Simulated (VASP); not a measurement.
Crystal: SrCd.

```
CELL_PARAMETERS angstrom
4.00300 0.00000 0.00000
0.00000 4.00300 0.00000
0.00000 0.00000 4.00300
ATOMIC_POSITIONS crystal
Cd 0.00000 0.00000 0.00000
Sr 0.50000 0.50000 0.50000
```

- Program: VASP 6.6.1
- Task: relaxation of cell and atoms
- Functional: vdW-DF2
- Potentials or basis: VASP PAW PBE potentials, release 64 (Cd, Sr_sv)
- Cutoff: 600 eV
- k mesh: 7 × 7 × 7
- Occupations: methfessel-paxton, width 0.1 eV
- Spin: no spin polarisation

At the start: pressure 3.3 GPa; volume 32.07 Å³/atom.

Where does the relaxation end?

Over 3 steps the energy falls by 35.8 meV/atom and the volume is 35.97 Å³/atom (+12.1 %); space group Pm-3m (No. 221, to 0.05 Å).

Step by step:
```tsv
step	energy change (eV)	largest force (eV/Å)	pressure (GPa)	volume (Å³)
1	0.0000	0.0000	3.30	64.14
2	-0.0696	0.0000	0.45	70.47
3	-0.0716	0.0000	-0.02	71.94
```

Final structure:
```yaml
crystal:
  lattice:
    - [4.15894, 0.00000, 0.00000]
    - [0.00000, 4.15894, 0.00000]
    - [0.00000, 0.00000, 4.15894]
  atoms:
    - { symbol: Cd, position: [0.00000, 0.00000, 0.00000] }
    - { symbol: Sr, position: [0.50000, 0.50000, 0.50000] }
```

Caveat: the PAW data sets were made with another functional, which shifts forces and pressure a little; the volume moved by +12 % from the deposited cell, more than functionals usually miss.

Timing: the vdW-DF2 cell relaxation behind this (2 atoms in its input) took 3.5 min of wall time on one MPI rank of Intel Xeon Platinum 8259CL (Skylake/Cascade Lake). The command was `mpirun -np 1 vasp_std > vasp.out`. The host was shared, so the time is rough.
